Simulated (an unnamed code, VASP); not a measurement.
**Cross-check of SnS between VASP and the unnamed code**

Aim: how closely do two programs agree when they are given the same cell, functional and k mesh? The cell is taken from a series of VASP runs on this material, whose earlier steps may have relaxed, scaled or displaced it; both programs get it as it stands.

Calculated with the unnamed code; plane waves, with VASP 6.6.1 beside it; zone-centre phonons at PBEsol.

In doubt: the program warns that the response may not be converged on this k-mesh, which bears on the force constants and all frequencies.

### 1. Set-up

It takes space group Fm-3m (No. 225, cubic). The conventional cell has a = 5.783 Å, b = 5.783 Å, c = 5.783 Å, α = 90.00°, β = 90.00°, γ = 90.00°. Nearest to Sn lie 6 S at 2.89 Å. Nearest to S lie 6 Sn at 2.89 Å. Farther neighbours and most contacts between anions are not listed.

Coordinates:

```cif
data_structure
_symmetry_space_group_name_H-M 'Fm-3m'
_symmetry_Int_Tables_number 225
_cell_length_a 5.7833
_cell_length_b 5.7833
_cell_length_c 5.7833
_cell_angle_alpha 90.000
_cell_angle_beta 90.000
_cell_angle_gamma 90.000
_cell_volume 193.43
loop_
_atom_site_label
_atom_site_type_symbol
_atom_site_symmetry_multiplicity
_atom_site_Wyckoff_symbol
_atom_site_fract_x
_atom_site_fract_y
_atom_site_fract_z
_atom_site_occupancy
Sn1 Sn 4 b 0.50000 0.00000 0.00000 1
S1 S 4 a 0.00000 0.00000 0.00000 1
```

### 2. The unnamed code: zone-centre phonons, PBEsol

The unnamed code runs on its default PAW (the set named soft_2) files.

Second derivatives magnify differences that forces hide, and they need a tight electronic threshold.

The input, input.yaml:

```yaml
crystal:
  lattice:
    - [0.0, 2.8916629284, 2.8916629284]
    - [2.8916629284, 0.0, 2.8916629284]
    - [2.8916629284, 2.8916629284, 0.0]
  atoms:
    - { symbol: Sn, position: [0.5, 0.5, 0.5] }
    - { symbol: S, position: [0.0, 0.0, 0.0] }
hamiltonian:
  xc: pbesol
  pseudopotentials: { kind: paw }
kpoints:
  mp_grid: { grid: [12, 12, 12] }
scf:
  occupations: { method: fixed }
phonons:
  method: dfpt
  qpoints: [[0, 0, 0]]
  dielectric: true
  rigid_motions: translations
```

Launch:

```bash
$ dft run input.yaml --threads 4 --pin off --max-ram 9216MiB --backend cpu --events-out ev --progress --plain --runs-dir out
```

Numbers of over 12 decimals in the logs are rounded to 6 here.

The log of the run:

```text
Engine: dft, aarch64-unknown-linux-gnu
Pseudopotentials: kind: paw
Pseudopotential: Sn, paw, valence charge 14, recommended cutoff 420 eV (normal), Sn.paw
Pseudopotential: S, paw, valence charge 6, recommended cutoff 420 eV (normal), S.paw
Functional definition: PBEsol
  exchange = pbesol_x
  correlation = pbesol_c
Crystal: 2 atoms, lattice volume = 48.359 Å³
Basis set: ecut = 420 eV, 941 PW (Γ), exchange–correlation on 60×60×60 points (8 copies of the dense FFT grid, shifted against one another)
Bands: 14, of which v1, the nominal top of the filled ones, is band 10 counted from 1 (9 counted from 0)
Symmetry: 48 space group operations
k-points: 163 of 1728 (irreducible under 8 space group operations, time reversal used)
Non-local potential: Sn, projectors of the file, l = 0: 2, l = 1: 2, l = 2: 2, l = 3: 2
Non-local potential: S, projectors of the file, l = 0: 2, l = 1: 2, l = 2: 2
PAW form: soft (Blöchl's): semilocal exchange-correlation on the pseudo side does not see the compensation charge
PAW frozen core: Sn, regenerated for the run's functional, and the local potential with it (the file was generated under x = pbe(κ = 0.804, μ = 0.219515), c = pbe(β = 0.066725))
PAW frozen core: S, regenerated for the run's functional, and the local potential with it (the file was generated under x = pbe(κ = 0.804, μ = 0.219515), c = pbe(β = 0.066725))
PAW one-centre angular grid: Sn, 590 points (default); XC on 64 Gauss nodes
PAW one-centre angular grid: S, 110 points (default); XC on 64 Gauss nodes
Initial density: superposition of atomic densities (neutral atoms: chi_scale 0, normalization atom), corrected by the library's trained network
Initial wavefunctions: pseudopotential atomic-orbital guess
Functional: x = pbesol(κ = 0.804, μ = 0.123457), c = pbesol(β = 0.046)
SCF iter   1: F=—  HF=-6835.560844 eV  |F-HF|=—  |Δ(HF+E_count)|=         —  Δρ=4.56e-3  dr2=1.72e-2  ethr=1.77e-3  ⟨swp⟩=4.9  Hψ=11249  notcnv=0  defer=263
preconditioner: auto → none  [insulator: Δε(μ)=0.282 eV  Ē_g=17.478 eV  n_scr=14 (ndim 8)  ℏωp=23.9 eV  f_vac=0.000  ε∞_Penn≈2.9]
SCF iter   2: F=—  HF=-6835.554767 eV  |F-HF|=—  |Δ(HF+E_count)|=   6.08e-3  Δρ=1.74e-3  dr2=2.44e-3  ethr=8.59e-5  ⟨swp⟩=2.1  Hψ=4662  notcnv=0  defer=310
SCF iter   3: F=—  HF=-6835.553963 eV  |F-HF|=—  |Δ(HF+E_count)|=   8.04e-4  Δρ=4.11e-4  dr2=6.49e-5  ethr=1.22e-5  ⟨swp⟩=2.3  Hψ=3590  notcnv=0  defer=309
SCF iter   4: F=—  HF=-6835.553963 eV  |F-HF|=—  |Δ(HF+E_count)|=   1.76e-7  Δρ=1.22e-4  dr2=3.08e-6  ethr=3.24e-7  ⟨swp⟩=2.4  Hψ=3640  notcnv=0  defer=233
SCF iter   5: F=—  HF=-6835.553966 eV  |F-HF|=—  |Δ(HF+E_count)|=   2.95e-6  Δρ=5.27e-5  dr2=1.36e-6  ethr=1.54e-8  ⟨swp⟩=2.0  Hψ=3912  notcnv=0  defer=13
SCF iter   6: F=—  HF=-6835.553965 eV  |F-HF|=—  |Δ(HF+E_count)|=   8.87e-7  Δρ=1.93e-5  dr2=1.81e-7  ethr=6.80e-9  ⟨swp⟩=2.2  Hψ=3261  notcnv=0
SCF iter   7: F=—  HF=-6835.553965 eV  |F-HF|=—  |Δ(HF+E_count)|=   1.14e-7  Δρ=1.76e-6  dr2=1.19e-9  ethr=9.03e-10  ⟨swp⟩=2.0  Hψ=3901  notcnv=0
SCF iter   8: F=-6835.553965 eV  HF=-6835.553965 eV  |F-HF|=6.37e-12  |Δ(HF+E_count)|=  7.13e-10  Δρ=1.21e-7  dr2=6.27e-12  ethr=1.00e-12  ⟨swp⟩=8.4  Hψ=13702  notcnv=0
SCF 1 converged in 8 iterations: F = -6835.553965 eV  dr2 = 6.27e-12
  greatest PAW one-centre occupation: 0.993 electrons in one spin orbital (limit 2), on the Sn atom at site 0 (counted from 0), in its partial waves of l = 2
NSCF: frozen V_eff on 163 k-points
NSCF: frozen V_eff on 163 k-points
[...]
DFPT response loops at Γ: preconditioner auto → none (the input reference at scf.mixing.eps_inf says where Resta's filter doesn't serve); β = 0.50; Broyden in place of MSR1
── the response to a field inside a basis, on 16×16×16 k-points: an SCF that follows is theirs, and a resumed run solves both again ──
Bands: 11, of which v1, the nominal top of the filled ones, is band 10 counted from 1 (9 counted from 0)
k-points: 408 of 4096 (irreducible under 12 space group operations)
Initial density: handed on by an earlier stage of this run
Initial wavefunctions: pseudopotential atomic-orbital guess (no wavefunctions were taken with the density)
Eigensolver: Dense (408 Hₖ)
SCF iter   1: F=—  HF=-6835.552730 eV  |F-HF|=—  |Δ(HF+E_count)|=         —  Δρ=1.09e-4  dr2=6.12e-6  ethr=1.00e-1
preconditioner: auto → none  [insulator: Δε(μ)=0.109 eV  Ē_g=15.554 eV  n_scr=14 (ndim 8)  ℏωp=23.9 eV  f_vac=0.000  ε∞_Penn≈3.4]
SCF iter   2: F=—  HF=-6835.552730 eV  |F-HF|=—  |Δ(HF+E_count)|=   3.08e-7  Δρ=6.16e-5  dr2=1.06e-6  ethr=3.06e-8
SCF iter   3: F=—  HF=-6835.552730 eV  |F-HF|=—  |Δ(HF+E_count)|=   3.45e-7  Δρ=2.46e-5  dr2=4.52e-7  ethr=5.32e-9
SCF iter   4: F=-6835.552730 eV  HF=-6835.552730 eV  |F-HF|=8.07e-9  |Δ(HF+E_count)|=   7.10e-8  Δρ=4.33e-6  dr2=1.09e-8  ethr=2.26e-9
SCF 1 converged in 4 iterations: F = -6835.552730 eV  dr2 = 1.09e-8
DFPT response loops at Γ: mixed as the last ones told, above
WARN: field response: inside a basis, on 16×16×16 points, no mesh in reach settles it: take ε∞, Z* and everything formed from them with what they may err, as stated (eps_inf_uncertainty, zstar_uncertainty_e), and compare with field_mesh: kpoints on a denser kpoints.mp_grid
WARN: field response: ε∞ stands inside a basis, on 16×16×16 points; the force constants stand on the 12×12×12 k-mesh, whose period is 5.19 times the interband length at k = (0.0000, 0.0000, -0.5000), direct gap 0.767 eV, under 14: take them and everything formed from them as unconverged, and compare with a denser kpoints.mp_grid
SCF converged after 8 iterations
Free energy (F): -6835.553965 eV
Harris-Foulkes:  -6835.553965 eV  (|F-HF|=6.37e-12)
Internal energy: -6835.553965 eV  (E = F + TS)
E sigma→0 (E₀):  -6835.553965 eV
Fermi energy:    8.649261 eV
--- Per-component energies (eV) ---
  E_band       = -100.360096
  E_kinetic    = 291.148355
  E_local      = -1051.214081  (includes V_loc(G=0)·N_el)
  E_nonlocal   = -2.376244
  E_hartree    = 599.897523
  E_xc         = -476.116687
  E_vxc        = -184.800260  (∫ρ·V_xc dr)
  E_paw        = -4645.109631  (= ΣΔE_a)
  E_vpaw       = -352.912808  (= ΣTr[D̂ρ^β])
  E_aug_tail   = 0.000001  (compensation charges beyond the density's cutoff)
  E_ewald      = -1552.129990
  E_core_change = 0.346789  (= ΣΔE_core)
  E_smearing   = -0.000000  (= −TS)
  E_closure    = 0.000000  (closes the sum)
  Σ components = -6835.553965   (vs F -6835.553965, Δ=0.00e0)
--- Band table (eV; the first three rows and the last of 163) ---
  k-point 0: bands = [... 6 lower, 3.8407, 6.0500, 6.0500, 6.0500, 13.4835, 13.4835, 13.4835, 14.4988]
  k-point 1: bands = [... 6 lower, 3.4631, 6.0579, 6.0579, 6.3709, 12.8613, 13.0010, 13.0010, 14.6317]
  k-point 2: bands = [... 6 lower, 2.6847, 6.0836, 6.0836, 6.9801, 11.8513, 12.1356, 12.1356, 14.7179]
  k-point 162: bands = [... 6 lower, 1.6419, 3.5100, 3.5100, 7.6073, 10.3710, 13.0441, 13.0441, 16.2784]
--- Phonons (Γ-DFPT): 2 representative perturbations + reference, on 163 of 1728 k-points (Σ response iterations 6) ---
  k mesh reduced under 8 symmetry operations, with k and −k counted as one. Each operation leaves every solved perturbation unchanged. A smaller set is not considered because the run solves the response to a homogeneous field
  ASR residual: 1.236e-4 → 0.000e0 eV/Å²; symmetrization residual: 3.868e-6 eV/Å²
  ASR residual per site (eV/Å²): 1.24e-4 7.25e-5
  Γ frequencies (cm⁻¹): -30.29 -30.29 -30.29 0.00 0.00 0.00
  ε∞ (high-frequency dielectric tensor):
      153.500652     0.000000    -0.000000
        0.000000   153.500652     0.000000
       -0.000000     0.000000   153.500652
  softest optical mode at Γ: -30.29 cm⁻¹; the repairs (sum rule, projections) moved no ω² at Γ by more than (0.90 cm⁻¹)²
  Born effective charges Z* (e; rows j = field, columns β = displacement):
    site 0:
         5.52688    0.00000    0.00000
        -0.00000    5.52688    0.00000
         0.00000    0.00000    5.52688
    site 1:
        -5.52688   -0.00000   -0.00000
         0.00000   -5.52688   -0.00000
        -0.00000   -0.00000   -5.52688
  Z* charge neutrality: 1.061e-2 e pre-enforcement
  solved inside a basis spanned on kpoints, on 16×16×16 k-points, which do not settle them: ε∞ is read to err by 1.4e1, Z* by 5.2e-1 e (field_mesh: kpoints solves on kpoints); Z* is corrected for what the basis lacks
  optical modes at Γ without the LO–TO term, one row a degenerate level:
      ω (cm⁻¹)  modes    IR ((D/Å)²/amu)
        -30.29      3            83.7545
  optical modes at Γ + LO–TO along q̂ = [1.0000, 0.0000, 0.0000]:
      ω (cm⁻¹)  modes    IR ((D/Å)²/amu)
        -30.29      2            55.8363
         84.29      1            27.9182
  optical modes at Γ + LO–TO along q̂ = [0.0000, 1.0000, 0.0000]:
      ω (cm⁻¹)  modes    IR ((D/Å)²/amu)
        -30.29      2            55.8363
         84.29      1            27.9182
  optical modes at Γ + LO–TO along q̂ = [0.0000, 0.0000, 1.0000]:
      ω (cm⁻¹)  modes    IR ((D/Å)²/amu)
        -30.29      2            55.8363
         84.29      1            27.9182
--- Phonons (arbitrary-q DFPT): 1 explicit q-point ---
  q = [0, 0, 0] (of the zone-centre solve; hermiticity 9.08e-5, symmetrization 2.84e-11): -30.29 -30.29 -30.29 0.00 0.00 0.00
  sum rule: each row above includes the acoustic sum rule's correction from the zone centre's row sums; it moved no ω² by more than (0.78 cm⁻¹)²
```

The job ended after 32 s (4 threads of Arm Neoverse V2, shared host; peak memory 1.1 GiB).

In the SCF lines HF is the Harris–Foulkes energy and dr2 the Hartree energy of the density residual, in eV; the loop may stop once dr2 is under the threshold and the program's other checks hold. Hψ counts applications of the Hamiltonian.

[end of part 1 of 3]

[Lines on the potential files, build, host, timing and source positions are cut from VASP's logs without a mark.]

[Logs are printed without paths, hosts, clocks, repeated set-up lines and the standing remarks that a program may print on its own settings, such as how far it seeks lower states.]

[Hosts, paths, dates, database ids (printed as entryN), source tags and the programs' standing remarks are cut or masked in the printed files.]
